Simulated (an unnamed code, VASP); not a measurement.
# La2O3 in two plane-wave programs, part 3 of 3

Wanted: the spread between two codes on one cell, functional and k mesh. The cell is taken from a series of runs on this material, whose earlier steps may have relaxed, scaled, displaced or heated it; both programs get it as it stands.

VASP 6.6.1 and the unnamed code.

So far: The structure; VASP: zone-centre phonons, LDA.

**3. The unnamed code: zone-centre phonons, LDA**

Level of this step: the unnamed code beside VASP: Kohn-Sham DFT, plane waves, LDA (unnamed code).

The unnamed code runs on its PAW soft_1 files.

The same cell, functional (in two slightly different forms) and mesh now go to the unnamed code, which takes its cutoff from its data sets.

Contents of input.yaml:

```yaml
crystal:
  lattice:
    - [3.8831065476, 0.0, 0.0]
    - [-1.9415532738, 3.3628689158, 0.0]
    - [0.0, 0.0, 5.9507248157]
  atoms:
    - { symbol: O, position: [0.6666666667, 0.3333333333, 0.353388712] }
    - { symbol: O, position: [0.3333333333, 0.6666666667, 0.646611288] }
    - { symbol: O, position: [0.0, 0.0, 0.0] }
    - { symbol: La, position: [0.6666666667, 0.3333333333, 0.7560294706] }
    - { symbol: La, position: [0.3333333333, 0.6666666667, 0.2439705294] }
kpoints:
  mp_grid: { grid: [9, 9, 4] }
hamiltonian:
  xc: lda
  pseudopotentials: { kind: paw, paw: { folder: soft_1 }, xc_functional: pbe }
scf:
  occupations: { method: fixed }
output:
  eigenvalues: true
phonons:
  method: dfpt
  dielectric: true
  rigid_motions: translations
```

Launch:

```sh
$ dft run input.yaml --threads 8 --pin off --max-ram 16384MiB --backend cpu --events-out ev --progress --plain --runs-dir out
```

Numbers of over 12 decimals in the logs are rounded to 6 here.

The log of the run:

```text
Engine: dft, aarch64-unknown-linux-gnu
Pseudopotentials: kind: paw
Pseudopotential: O, paw, valence charge 6, recommended cutoff 420 eV (normal), soft_1/O.paw
Pseudopotential: La, paw, valence charge 11, recommended cutoff 420 eV (normal), soft_1/La.paw
Functional definition: SPW92
  exchange = slater_x
  correlation = pw_c
Crystal: 5 atoms, lattice volume = 77.707 Å³
Basis set: ecut = 420 eV, 1519 PW (Γ), exchange–correlation on 54×54×80 points (8 copies of the dense FFT grid, shifted against one another)
Bands: 25, of which v1, the nominal top of the filled ones, is band 20 counted from 1 (19 counted from 0)
Symmetry: 12 space group operations
k-points: 95 of 324 (irreducible under 2 space group operations, time reversal used)
Non-local potential: O, projectors of the file, l = 0: 2, l = 1: 2, l = 2: 1
Non-local potential: La, projectors of the file, l = 0: 3, l = 1: 2, l = 2: 2, l = 3: 3
PAW form: soft (Blöchl's): semilocal exchange-correlation on the pseudo side does not see the compensation charge
PAW frozen core: O, regenerated for the run's functional, and the local potential with it (the file was generated under x = pbe(κ = 0.804, μ = 0.219515), c = pbe(β = 0.066725))
PAW frozen core: La, regenerated for the run's functional, and the local potential with it (the file was generated under x = pbe(κ = 0.804, μ = 0.219515), c = pbe(β = 0.066725))
PAW one-centre angular grid: O, 110 points (default); XC on 64 Gauss nodes
PAW one-centre angular grid: La, 590 points (default); XC on 64 Gauss nodes
Initial density: superposition of atomic densities (chi_scale 0.1, normalization cell, long waves kept (reshape's long-wave potential 0.03 eV rms))
Initial wavefunctions: pseudopotential atomic-orbital guess
Functional: x = slater, c = lda
SCF iter   1: F=—  HF=-13829.057061 eV  |F-HF|=—  |Δ(HF+E_count)|=         —  Δρ=7.10e-2  dr2=3.68e0  ethr=3.10e-3  ⟨swp⟩=4.0  Hψ=9681  notcnv=0  defer=154
preconditioner: auto → Resta (q_TF=auto, 2.442 Å⁻¹)  ε∞=5.7  [insulator: Δε(μ)=2.902 eV  Ē_g=11.604 eV  n_scr=22 (ndim 8)  ℏωp=25.3 eV  f_vac=0.000  ε∞_Penn≈5.7]
SCF iter   2: F=—  HF=-13828.483977 eV  |F-HF|=—  |Δ(HF+E_count)|=   5.73e-1  Δρ=3.30e-2  dr2=1.01e0  ethr=3.10e-3  ⟨swp⟩=4.9  Hψ=6096  notcnv=0  defer=168
SCF iter   3: F=—  HF=-13828.356804 eV  |F-HF|=—  |Δ(HF+E_count)|=   1.27e-1  Δρ=1.59e-2  dr2=2.70e-1  ethr=2.53e-3  ⟨swp⟩=2.0  Hψ=3951  notcnv=0  defer=190
SCF iter   4: F=—  HF=-13828.314502 eV  |F-HF|=—  |Δ(HF+E_count)|=   4.23e-2  Δρ=5.07e-3  dr2=2.57e-2  ethr=6.75e-4  ⟨swp⟩=4.2  Hψ=4512  notcnv=0  defer=271
SCF iter   5: F=—  HF=-13828.311792 eV  |F-HF|=—  |Δ(HF+E_count)|=   2.71e-3  Δρ=3.59e-3  dr2=9.37e-3  ethr=6.43e-5  ⟨swp⟩=4.6  Hψ=4364  notcnv=0  defer=280
SCF iter   6: F=—  HF=-13828.310539 eV  |F-HF|=—  |Δ(HF+E_count)|=   1.25e-3  Δρ=9.95e-4  dr2=7.98e-4  ethr=2.34e-5  ⟨swp⟩=2.4  Hψ=3460  notcnv=0  defer=281
SCF iter   7: F=—  HF=-13828.310777 eV  |F-HF|=—  |Δ(HF+E_count)|=   2.39e-4  Δρ=1.90e-4  dr2=3.19e-5  ethr=1.99e-6  ⟨swp⟩=2.6  Hψ=3739  notcnv=0  defer=281
SCF iter   8: F=—  HF=-13828.310784 eV  |F-HF|=—  |Δ(HF+E_count)|=   6.69e-6  Δρ=2.97e-5  dr2=9.15e-7  ethr=7.97e-8  ⟨swp⟩=2.1  Hψ=3585  notcnv=0  defer=271
SCF iter   9: F=—  HF=-13828.310784 eV  |F-HF|=—  |Δ(HF+E_count)|=   1.43e-7  Δρ=4.86e-6  dr2=2.11e-8  ethr=2.29e-9  ⟨swp⟩=2.3  Hψ=4244  notcnv=0  defer=258
SCF iter  10: F=—  HF=-13828.310784 eV  |F-HF|=—  |Δ(HF+E_count)|=  2.22e-10  Δρ=1.03e-6  dr2=9.93e-10  ethr=5.26e-11  ⟨swp⟩=2.3  Hψ=4098  notcnv=0  defer=258
SCF iter  11: F=-13828.310784 eV  HF=-13828.310784 eV  |F-HF|=1.09e-11  |Δ(HF+E_count)|=  1.60e-10  Δρ=2.36e-7  dr2=3.27e-11  ethr=1.00e-12  ⟨swp⟩=19.5  Hψ=19949  notcnv=0
SCF 1 converged in 11 iterations: F = -13828.310784 eV  dr2 = 3.27e-11
  greatest PAW one-centre occupation: 0.972 electrons in one spin orbital (limit 2), on the La atom at site 4 (counted from 0), in its partial waves of l = 0
NSCF: frozen V_eff on 4 k-points
DFPT response loops at Γ: preconditioner auto → Resta (q_TF=auto, 2.442 Å⁻¹)  ε∞=4.0 (no band partly filled); β = 1.00, the filter's whole step (`scf.mixing.beta` (0.50) is not read by the response loops at its default; to damp them type it under 1.00, their step now; it binds the ground state too); Broyden in place of MSR1
── the response to a field inside a basis, on 10×10×4 k-points: an SCF that follows is theirs, and a resumed run solves both again ──
Bands: 21, of which v1, the nominal top of the filled ones, is band 20 counted from 1 (19 counted from 0)
k-points: 110 of 400 (irreducible under 4 space group operations)
Initial density: handed on by an earlier stage of this run
Initial wavefunctions: pseudopotential atomic-orbital guess (no wavefunctions were taken with the density)
Eigensolver: Dense (110 Hₖ)
SCF iter   1: F=—  HF=-13828.304710 eV  |F-HF|=—  |Δ(HF+E_count)|=         —  Δρ=3.86e-4  dr2=2.31e-5  ethr=1.00e-1
preconditioner: auto → Resta (q_TF=auto, 2.442 Å⁻¹)  ε∞=5.6  [insulator: Δε(μ)=3.838 eV  Ē_g=11.827 eV  n_scr=22 (ndim 8)  ℏωp=25.3 eV  f_vac=0.017  ε∞_Penn≈5.6]
SCF iter   2: F=—  HF=-13828.304703 eV  |F-HF|=—  |Δ(HF+E_count)|=   6.69e-6  Δρ=1.61e-4  dr2=8.89e-6  ethr=5.79e-8
SCF iter   3: F=—  HF=-13828.304702 eV  |F-HF|=—  |Δ(HF+E_count)|=   1.75e-6  Δρ=8.49e-5  dr2=1.06e-6  ethr=2.22e-8
SCF iter   4: F=-13828.304701 eV  HF=-13828.304701 eV  |F-HF|=3.42e-8  |Δ(HF+E_count)|=   3.39e-7  Δρ=8.14e-6  dr2=4.35e-8  ethr=2.65e-9
SCF 1 converged in 4 iterations: F = -13828.304701 eV  dr2 = 4.35e-8
  greatest PAW one-centre occupation: 0.972 electrons in one spin orbital (limit 2), on the La atom at site 3 (counted from 0), in its partial waves of l = 0
DFPT response loops at Γ: mixed as the last ones told, above
SCF converged after 11 iterations
Free energy (F): -13828.310784 eV
Harris-Foulkes:  -13828.310784 eV  (|F-HF|=1.09e-11)
Internal energy: -13828.310784 eV  (E = F + TS)
E sigma→0 (E₀):  -13828.310784 eV
Fermi energy:    9.967762 eV
--- Per-component energies (eV) ---
  E_band       = 7.462779
  E_kinetic    = 882.289418
  E_local      = -1435.460324  (includes V_loc(G=0)·N_el)
  E_nonlocal   = 344.664006
  E_hartree    = 534.680334
  E_xc         = -499.666676
  E_vxc        = -567.320395  (∫ρ·V_xc dr)
  E_paw        = -10943.284262  (= ΣΔE_a)
  E_vpaw       = -286.072801  (= ΣTr[D̂ρ^β])
  E_aug_tail   = 0.002342  (compensation charges beyond the density's cutoff)
  E_ewald      = -2712.470040
  E_core_change = 0.934417  (= ΣΔE_core)
  E_smearing   = -0.000000  (= −TS)
  E_closure    = -0.000000  (closes the sum)
  Σ components = -13828.310784   (vs F -13828.310784, Δ=0.00e0)
--- Band table (eV; the first three rows and the last of 95) ---
  k-point 0: bands = [... 16 lower, 8.1404, 9.4981, 9.4981, 9.7837, 14.2565, 14.4898, 14.4898, 15.3360, ... 1 higher]
  k-point 1: bands = [... 16 lower, 8.5789, 9.4547, 9.5599, 9.5599, 14.4137, 14.5813, 14.5813, 15.2842, ... 1 higher]
  k-point 2: bands = [... 16 lower, 8.8619, 9.0507, 9.6322, 9.6322, 14.6678, 14.6678, 14.6722, 15.0716, ... 1 higher]
  k-point 94: bands = [... 16 lower, 9.1962, 9.2125, 9.6690, 9.9565, 14.5091, 14.6888, 14.8168, 15.2725, ... 1 higher]
--- Phonons (Γ-DFPT): 6 representative perturbations + reference, on 95 of 324 k-points (Σ response iterations 23) ---
  k mesh reduced under 2 symmetry operations, with k and −k counted as one. Each operation leaves every solved perturbation unchanged. A smaller set is not considered because the run solves the response to a homogeneous field
  ASR residual: 2.282e-4 → 0.000e0 eV/Å²; symmetrization residual: 2.194e-6 eV/Å²
  ASR residual per site (eV/Å²): 1.10e-4 1.10e-4 2.28e-4 2.18e-5 2.18e-5
  Γ frequencies (cm⁻¹): 0.00 0.00 0.00 107.93 107.93 199.71 203.79 203.79 207.19 375.34 375.34 396.91 407.82 407.82 447.35
  ε∞ (high-frequency dielectric tensor):
        4.918936    -0.000000     0.000000
        0.000000     4.918936    -0.000000
        0.000000    -0.000000     4.875556
  ε⁰ (static dielectric tensor: ions relaxed, cell fixed):
       24.001964    -0.000000     0.000000
       -0.000000    24.001964    -0.000000
        0.000000    -0.000000    24.932880
  ε⁰ − ε∞ (ionic part):
       19.083028    -0.000000     0.000000
       -0.000000    19.083028    -0.000000
        0.000000    -0.000000    20.057324
  softest optical mode at Γ: 107.93 cm⁻¹; the repairs (sum rule, projections) moved no ω² at Γ by more than (2.11 cm⁻¹)²
  Born effective charges Z* (e; rows j = field, columns β = displacement):
    site 0:
        -2.85291   -0.00000   -0.00000
         0.00000   -2.85291   -0.00000
        -0.00000   -0.00000   -2.58736
    site 1:
        -2.85291   -0.00000   -0.00000
         0.00000   -2.85291   -0.00000
        -0.00000   -0.00000   -2.58736
    site 2:
        -2.74459   -0.00000   -0.00000
         0.00000   -2.74459   -0.00000
        -0.00000   -0.00000   -2.57290
    site 3:
         4.22521    0.00000    0.00000
        -0.00000    4.22521    0.00000
         0.00000    0.00000    3.87381
    site 4:
         4.22521    0.00000    0.00000
        -0.00000    4.22521    0.00000
         0.00000    0.00000    3.87381
  Z* charge neutrality: 1.875e-3 e pre-enforcement
  solved inside a basis spanned on kpoints, on 10×10×4 k-points, its susceptibility summed on 12×12×6: ε∞ is read to err by 1.3e-2, Z* by 1.4e-2 e (field_mesh: kpoints solves on kpoints); Z* is corrected for what the basis lacks
  optical modes at Γ without the LO–TO term, one row a degenerate level:
      ω (cm⁻¹)  modes    IR ((D/Å)²/amu)
[...]
optical modes at Γ + LO–TO along q̂ = [1.0000, 0.0000, 0.0000]:
      ω (cm⁻¹)  modes    IR ((D/Å)²/amu)
[...]
optical modes at Γ + LO–TO along q̂ = [0.0000, 1.0000, 0.0000]:
      ω (cm⁻¹)  modes    IR ((D/Å)²/amu)
[...]
optical modes at Γ + LO–TO along q̂ = [0.0000, 0.0000, 1.0000]:
      ω (cm⁻¹)  modes    IR ((D/Å)²/amu)
        107.93      2             0.0000
        199.71      1             0.0000
        203.79      2            48.2248
        375.34      2            32.3072
        396.91      1             0.0000
        401.84      1             7.3586
        407.82      2             0.0000
        521.60      1            26.4791
```

Run time: 97 s. Hardware: 8 threads of Arm Neoverse N1, shared host; peak memory 1.2 GiB.

**4. Comparison**

Known differences besides the potentials themselves: fixed occupations in the unnamed code, narrow Gaussian smearing in VASP; VASP's response is taken on the typed mesh, the unnamed code refines its own for the field response alone; the cutoff is 420 eV in the unnamed code and 600 eV in VASP; VASP's log shows a relativistic correction to its local exchange, the unnamed code's none; VASP's log repeats an internal error in its field response. Total energies have different zeros and are not compared.

Both answers:

```
                                     quantity  unnamed  VASP  difference
                                        ε∞ xx    4.92   4.92     -0.03 %
                                        ε∞ yy    4.92   4.92     -0.03 %
                                        ε∞ zz    4.88   4.87     +0.02 %
 Born charge of O1 (mean of the diagonal) (e)   -2.76  -2.77        0.00
Born charge of La4 (mean of the diagonal) (e)    4.11   4.11        0.00
                   optical mode 1 to 2 (cm⁻¹)   107.9  108.0     -0.10 %
                        optical mode 3 (cm⁻¹)   199.7  199.7     +0.02 %
                   optical mode 4 to 5 (cm⁻¹)   203.8  202.8     +0.51 %
                        optical mode 6 (cm⁻¹)   207.2  206.9     +0.16 %
                   optical mode 7 to 8 (cm⁻¹)   375.3  374.3     +0.28 %
                        optical mode 9 (cm⁻¹)   396.9  395.8     +0.27 %
                 optical mode 10 to 11 (cm⁻¹)   407.8  406.7     +0.27 %
                       optical mode 12 (cm⁻¹)   447.4  447.3     +0.00 %
```

Modes are paired by rising frequency, not by their patterns, so a pair may set unlike modes beside each other; they are those without the splitting of longitudinal modes.

**5. Results**

| Property | Result |
| --- | --- |
| r.m.s. difference of the optical zone-centre modes, each program's sorted by frequency (zone-centre phonons, LDA) | 0.81 cm⁻¹ |
| difference in optical mode 4 to 5 (zone-centre phonons, LDA) | +0.5 % |

In words: The r.m.s. difference of the optical zone-centre modes, each program's sorted by frequency is 0.81 cm⁻¹ (zone-centre phonons, LDA). Among the rows given in per cent, the largest difference of the zone-centre phonons, LDA pair is in optical mode 4 to 5, +0.5 %. How closely two codes agree says nothing of how well the functional describes the real material.

[Lines on the potential files, build, host, timing and source positions are cut from VASP's logs without a mark.]

[Logs are printed without paths, hosts, clocks, repeated set-up lines and the standing remarks that a program may print on its own settings, such as how far it seeks lower states.]

[Hosts, paths, dates, database ids (printed as entryN), source tags and the programs' standing remarks are cut or masked in the printed files.]

[VASP runs that did not converge can be left out without a line of their own.]
